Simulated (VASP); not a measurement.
# In3Bi (Pm-3m) in VASP: single point with PBEsol

Aim: the single point of In3Bi with PBEsol.

All numbers are computed with VASP 6.6.1; they aren't measurements. Logs are shortened: lines on timing, memory, paths and dates and some standing lists are left out, and cuts for length are marked.

## Step 1: The cell of the first run

Symmetry: Pm-3m, No. 221, cubic system. Conventional cell: a = 4.851 Å, b = 4.851 Å, c = 4.851 Å, α = 90.00°, β = 90.00°, γ = 90.00°. In (site symmetry 4/mmm) has 8 In at 3.43 Å and 4 Bi at 3.43 Å within 4.5 Å. Bi (site symmetry m-3m) has 12 In at 3.43 Å within 4.5 Å.

## Step 2: Single point, PBEsol

Input file INCAR:

```
SYSTEM = In3Bi
PREC     = Accurate       ! precision mode
ENCUT    = 520            ! plane-wave cutoff, eV
EDIFF    = 1E-6           ! SCF threshold, eV
ISMEAR   = -1             ! smearing method
SIGMA    = 0.15           ! smearing width, eV
LREAL    = .FALSE.        ! projectors in reciprocal space
LASPH    = .TRUE.         ! aspherical terms in the spheres
NELM     = 80             ! most SCF steps
ALGO     = Normal         ! electronic algorithm
ISIF     = 2              ! what is computed and relaxed
LWAVE    = .FALSE.        ! write WAVECAR
LCHARG   = .FALSE.        ! write CHGCAR
GGA      = PS             ! functional
NBANDS   = 35             ! bands
```

Input file KPOINTS:

```
Automatic mesh
0
Gamma
  6 6 6
  0.5 0.5 0.5
```

Input file POSCAR:

```
In3Bi
1.0
    4.8507610000      0.0000000000      0.0000000000
    0.0000000000      4.8507610000      0.0000000000
    0.0000000000      0.0000000000      4.8507610000
In Bi
3 1
Direct
    0.0000000000      0.5000000000      0.5000000000
    0.5000000000      0.0000000000      0.5000000000
    0.5000000000      0.5000000000      0.0000000000
    0.0000000000      0.0000000000      0.0000000000
```

Potentials or basis: VASP PAW PBE potentials, release 64 (In_d, Bi_d).

The run is started by

```sh
$ cat potpaw_PBE.64/In_d/POTCAR potpaw_PBE.64/Bi_d/POTCAR > POTCAR
$ mpirun -np 1 vasp_std > vasp.out
```

OUTCAR:

```text
SYSTEM = In3Bi
   PREC = Accurate
   ENCUT = 520
   EDIFF = 1E-6
   ISMEAR = -1
   LREAL = .FALSE.
   LASPH = .TRUE.
   NELM = 80
   ISIF = 2
   GGA = PS

 ion  position               nearest neighbor table
   1  0.000  0.500  0.500-   2 3.43   3 3.43   4 3.43   3 3.43   4 3.43   2 3.43   4 3.43   4 3.43
                             2 3.43   3 3.43   3 3.43   2 3.43
   2  0.500  0.000  0.500-   1 3.43   3 3.43   4 3.43   3 3.43   4 3.43   1 3.43   3 3.43   3 3.43
                             1 3.43   4 3.43   4 3.43   1 3.43
   3  0.500  0.500  0.000-   1 3.43   2 3.43   4 3.43   1 3.43   2 3.43   2 3.43   4 3.43   2 3.43
                             1 3.43   4 3.43   1 3.43   4 3.43
   4  0.000  0.000  0.000-   1 3.43   2 3.43   3 3.43   1 3.43   2 3.43   1 3.43   3 3.43   1 3.43
                             2 3.43   3 3.43   2 3.43   3 3.43

  LATTYP: Found a simple cubic cell.
 ALAT       =     4.8507610000

  Lattice vectors:

 A1 = (   4.8507610000,   0.0000000000,   0.0000000000)
 A2 = (   0.0000000000,   4.8507610000,   0.0000000000)
 A3 = (   0.0000000000,   0.0000000000,   4.8507610000)

Analysis of symmetry for initial positions (statically):
=====================================================================
 Subroutine PRICEL returns:
 Original cell was already a primitive cell.

 Routine SETGRP: Setting up the symmetry group for a
 simple cubic supercell.

 Subroutine GETGRP returns: Found 48 space group operations
 (whereof 48 operations were pure point group operations)
 out of a pool of 48 trial point group operations.

The static configuration has the point symmetry O_h .

Analysis of symmetry for dynamics (positions and initial velocities):
=====================================================================
 Subroutine PRICEL returns:
 Original cell was already a primitive cell.

 Routine SETGRP: Setting up the symmetry group for a
 simple cubic supercell.

 Subroutine GETGRP returns: Found 48 space group operations
 (whereof 48 operations were pure point group operations)
 out of a pool of 48 trial point group operations.

The dynamic configuration has the point symmetry O_h .

 Subroutine INISYM returns: Found 48 space group operations
 (whereof 48 operations are pure point group operations),
 and found     1 'primitive' translations

----------------------------------------------------------------------------------------

                                     Primitive cell

  volume of cell :     114.1378

  direct lattice vectors                    reciprocal lattice vectors
     4.850761000  0.000000000  0.000000000     0.206153220  0.000000000  0.000000000
     0.000000000  4.850761000  0.000000000     0.000000000  0.206153220  0.000000000
     0.000000000  0.000000000  4.850761000     0.000000000  0.000000000  0.206153220

  length of vectors
     4.850761000  4.850761000  4.850761000     0.206153220  0.206153220  0.206153220

  position of ions in fractional coordinates (direct lattice)
     0.000000000  0.500000000  0.500000000
     0.500000000  0.000000000  0.500000000
     0.500000000  0.500000000  0.000000000
     0.000000000  0.000000000  0.000000000

  ion indices of the primitive-cell ions
   primitive index   ion index
                 1           1
                 2           2
                 3           3
                 4           4

----------------------------------------------------------------------------------------

 KPOINTS: Automatic mesh

Automatic generation of k-mesh.
 Grid dimensions read from file:
 generate k-points for:    6    6    6

 Generating k-lattice:

  Cartesian coordinates                     Fractional coordinates (reciprocal lattice)
     0.034358870  0.000000000  0.000000000     0.166666667  0.000000000  0.000000000
     0.000000000  0.034358870  0.000000000     0.000000000  0.166666667  0.000000000
     0.000000000  0.000000000  0.034358870     0.000000000  0.000000000  0.166666667

  Length of vectors
     0.034358870  0.034358870  0.034358870

  Shift w.r.t. Gamma in fractional coordinates (k-lattice)
     0.500000000  0.500000000  0.500000000

 Subroutine IBZKPT returns following result:
 ===========================================

 Found     10 irreducible k-points:

 Following reciprocal coordinates:
            Coordinates               Weight
  0.083333  0.083333  0.083333      8.000000
  0.250000  0.083333  0.083333     24.000000
  0.416667  0.083333  0.083333     24.000000
  0.250000  0.250000  0.083333     24.000000
  0.416667  0.250000  0.083333     48.000000
  0.416667  0.416667  0.083333     24.000000
  0.250000  0.250000  0.250000      8.000000
  0.416667  0.250000  0.250000     24.000000
  0.416667  0.416667  0.250000     24.000000
  0.416667  0.416667  0.416667      8.000000
   k-points           NKPTS =     10   k-points in BZ     NKDIM =     10   number of bands    NBANDS=     35
   number of dos      NEDOS =    301   number of ions     NIONS =      4
   total plane-waves  NPLWV =  46656
   dimension x,y,z NGX =    36 NGY =   36 NGZ =   36
   dimension x,y,z NGXF=    72 NGYF=   72 NGZF=   72
   ions per type =               3   1
   NGX,Y,Z   is equivalent  to a cutoff of  12.34, 12.34, 12.34 a.u.
   NGXF,Y,Z  is equivalent  to a cutoff of  24.68, 24.68, 24.68 a.u.
 SYSTEM =  In3Bi
   PREC   = accura    normal or accurate (medium, high low for compatibility)
   ISTART =      0    job   : 0-new  1-cont  2-samecut
   ICHARG =      2    charge: 1-file 2-atom 10-const
   ISPIN  =      1    spin polarized calculation?
   LNONCOLLINEAR =      F non collinear calculations
   LSORBIT =      F    spin-orbit coupling
   LASPH  =      T    aspherical Exc in radial PAW
   ENCUT  =  520.0 eV  38.22 Ry    6.18 a.u.   9.02  9.02  9.02*2*pi/ulx,y,z
   NELM   =     80;   NELMIN=  2; NELMDL= -5     # of ELM steps
   EDIFF  = 0.1E-05   stopping-criterion for ELM
   LREAL  =      F    real-space projection
   EDIFFG = 0.1E-04   stopping-criterion for IOM
   NSW    =      0    number of steps for IOM
   IBRION =     -1    ionic relax: 0-MD 1-quasi-New 2-CG
   NFREE  =      0    steps in history (QN), initial steepest desc. (CG)
   ISIF   =      2    stress and relaxation
   ISYM   =      2    0-nonsym 1-usesym 2-fastsym
   POTIM  = 0.5000    time-step for ionic-motion
   TEBEG  =    0.0;   TEEND  =   0.0 temperature during run
   PSTRESS=    0.0 pullay stress
   NELECT =      54.0000    total number of electrons
   NUPDOWN=      -1.0000    fix difference up-down
   EMIN   =  10.00;   EMAX   =-10.00  energy-range for DOS
   EFERMI =   0.00;   METHOD = LEGACY
   ISMEAR =    -1;   SIGMA  =   0.15  broadening in eV -4-tet -1-fermi 0-gaus
   EFERMI_NEDOS =   21; number of points for ismear=-14 and -15
   IALGO  =     38    algorithm
   IMIX   =      4    mixing-type and parameters
     AMIX     =   0.40;   BMIX     =  1.00
     AMIX_MAG =   1.60;   BMIX_MAG =  1.00
  volume/ion in A,a.u.               =      28.53       192.56
  Fermi-wavevector in a.u.,A,eV,Ry     =   1.275644  2.410618 22.140325  1.627268
  Thomas-Fermi vector in A             =   2.408345
   LORBIT       =      0    0 simple, 1 ext, 2 COOP (PROOUT), +10 PAW based schemes
   GGA     = PS    functional components
   LHFCALC =     F    Hartree Fock is set to
   AEXX    =    0.0000 exact exchange contribution
   IVDW    =     0    specifies the selected vdW correction
   LEPSILON=     F    determine dielectric tensor
   LRPA    =     F    only Hartree local field effects (RPA)
 non-spin polarized calculation
  energy-cutoff  :      520.00
  volume of cell :      114.14
 maximum number of plane-waves:      3082
 NGX is ok and might be reduce to    36
   NGX = 19   NGY = 19   NGZ = 19

 number of electron      53.9999986 magnetization

 Free energy of the ion-electron system (eV)
  ---------------------------------------------------
  ext. energy  EPLUGINS =         0.00000000
  ---------------------------------------------------
  free energy    TOTEN  =       -13.27349636 eV

  energy without entropy =      -13.12538333  energy(sigma->0) =      -13.19943984

 E-fermi :   6.9209     XC(G=0): -10.2153

 val. band max:        6.7406941068   @ k =   0.4167   0.4167   0.0833
 cond. band min:       6.9320601147   @ k =   0.2500   0.2500   0.0833
 fundamental gap:      0.1913660079
 Fermi energy:         6.9208710644

 k-point     1 :       0.0833    0.0833    0.0833
  band No.  band energies     occupation
      1     -15.6575      2.00000
      2     -15.6575      2.00000
      3     -15.6570      2.00000
      4     -15.6570      2.00000
      5     -15.6570      2.00000
      6      -7.5968      2.00000
[... 27 lines left out ...]
     34      13.1488      0.00000
     35      13.7333      0.00000

 k-point     2 :       0.2500    0.0833    0.0833
  band No.  band energies     occupation
      1     -15.6574      2.00000
      2     -15.6571      2.00000
      3     -15.6570      2.00000
      4     -15.6569      2.00000
      5     -15.6553      2.00000
      6      -7.5806      2.00000
[... 27 lines left out ...]
     34      12.7193      0.00000
     35      13.8409      0.00000

 k-point     3 :       0.4167    0.0833    0.0833
  band No.  band energies     occupation
      1     -15.6572      2.00000
      2     -15.6571      2.00000
      3     -15.6569      2.00000
      4     -15.6569      2.00000
      5     -15.6531      2.00000
      6      -7.5716      2.00000
[... 27 lines left out ...]
     34      11.4930      0.00000
     35      13.0048      0.00000

 k-point     4 :       0.2500    0.2500    0.0833
  band No.  band energies     occupation
      1     -15.6577      2.00000
      2     -15.6571      2.00000
      3     -15.6570      2.00000
      4     -15.6560      2.00000
      5     -15.6541      2.00000
      6      -7.5600      2.00000
[... 27 lines left out ...]
     34      11.1165      0.00000
     35      13.1587      0.00000

 k-point     5 :       0.4167    0.2500    0.0833
  band No.  band energies     occupation
      1     -15.6581      2.00000
      2     -15.6571      2.00000
      3     -15.6570      2.00000
      4     -15.6557      2.00000
      5     -15.6522      2.00000
      6      -7.5381      2.00000
[... 27 lines left out ...]
     34      11.6728      0.00000
     35      12.1350      0.00000

 k-point     6 :       0.4167    0.4167    0.0833
  band No.  band energies     occupation
      1     -15.6590      2.00000
      2     -15.6571      2.00000
      3     -15.6571      2.00000
      4     -15.6550      2.00000
      5     -15.6508      2.00000
      6      -7.5077      2.00000
[... 27 lines left out ...]
     34      12.3845      0.00000
     35      13.0648      0.00000

 k-point     7 :       0.2500    0.2500    0.2500
  band No.  band energies     occupation
      1     -15.6576      2.00000
      2     -15.6576      2.00000
      3     -15.6575      2.00000
      4     -15.6540      2.00000
      5     -15.6540      2.00000
      6      -7.5597      2.00000
[... 27 lines left out ...]
     34      12.0117      0.00000
     35      14.2317      0.00000

 k-point     8 :       0.4167    0.2500    0.2500
  band No.  band energies     occupation
      1     -15.6581      2.00000
      2     -15.6581      2.00000
      3     -15.6575      2.00000
      4     -15.6540      2.00000
      5     -15.6520      2.00000
      6      -7.5396      2.00000
[... 27 lines left out ...]
     34      12.2910      0.00000
     35      13.6545      0.00000

 k-point     9 :       0.4167    0.4167    0.2500
  band No.  band energies     occupation
      1     -15.6590      2.00000
      2     -15.6581      2.00000
      3     -15.6581      2.00000
      4     -15.6531      2.00000
      5     -15.6509      2.00000
      6      -7.5508      2.00000
[... 27 lines left out ...]
     34      12.9819      0.00000
     35      13.3553      0.00000

 k-point    10 :       0.4167    0.4167    0.4167
  band No.  band energies     occupation
      1     -15.6590      2.00000
      2     -15.6590      2.00000
      3     -15.6590      2.00000
      4     -15.6511      2.00000
      5     -15.6511      2.00000
      6      -7.5917      2.00000
[... 27 lines left out ...]
     34      13.9904      0.00000
     35      14.4994      0.00000

------------------------ aborting loop because EDIFF is reached ----------------------------------------

  FORCE on cell =-STRESS in cart. coord.  units (eV):
  Direction    XX          YY          ZZ          XY          YZ          ZX
  --------------------------------------------------------------------------------------
  -------------------------------------------------------------------------------------
  Total       -1.3376372     -1.3376372     -1.3376372      0.0000000      0.0000000      0.0000000
  in kB      -18.7767006    -18.7767006    -18.7767006      0.0000000      0.0000000      0.0000000
  external PRESSURE =     -18.7767006 kB  Pullay stress =       0.0000000 kB

 VOLUME and BASIS-vectors are now :
 -----------------------------------------------------------------------------
  energy-cutoff  :      520.00
  volume of cell :      114.14
      direct lattice vectors                 reciprocal lattice vectors
     4.850761000  0.000000000  0.000000000     0.206153220  0.000000000  0.000000000
     0.000000000  4.850761000  0.000000000     0.000000000  0.206153220  0.000000000
     0.000000000  0.000000000  4.850761000     0.000000000  0.000000000  0.206153220

 POSITION                                       TOTAL-FORCE (eV/Angst)
 -----------------------------------------------------------------------------------
      0.00000      2.42538      2.42538         0.000000      0.000000      0.000000
      2.42538      0.00000      2.42538         0.000000      0.000000      0.000000
      2.42538      2.42538      0.00000         0.000000      0.000000      0.000000
      0.00000      0.00000      0.00000         0.000000      0.000000      0.000000
 -----------------------------------------------------------------------------------
    total drift:                                0.000000      0.000000      0.000000

  FREE ENERGIE OF THE ION-ELECTRON SYSTEM (eV)
  ---------------------------------------------------
  free  energy   TOTEN  =       -13.2734963568 eV

  energy  without entropy=      -13.1253833332  energy(sigma->0) =      -13.19943984
```

Run time: 34 s. Hardware: 1 thread of Intel Xeon (Emerald Rapids), shared host; peak memory 0.21 GiB.

Results:

- Free energy: -13.2735 eV
- Pressure: -1.9 GPa
- Band gap on the k mesh: zero (bands 27 and 28 overlap by 2.24 eV)

Caveat: the PAW data sets were made with another functional, which shifts forces and pressure a little; spin-orbit coupling is left out, which moves the levels of the heavy elements.

The gap in the log of VASP goes by the Fermi energy; the results here count the filled bands.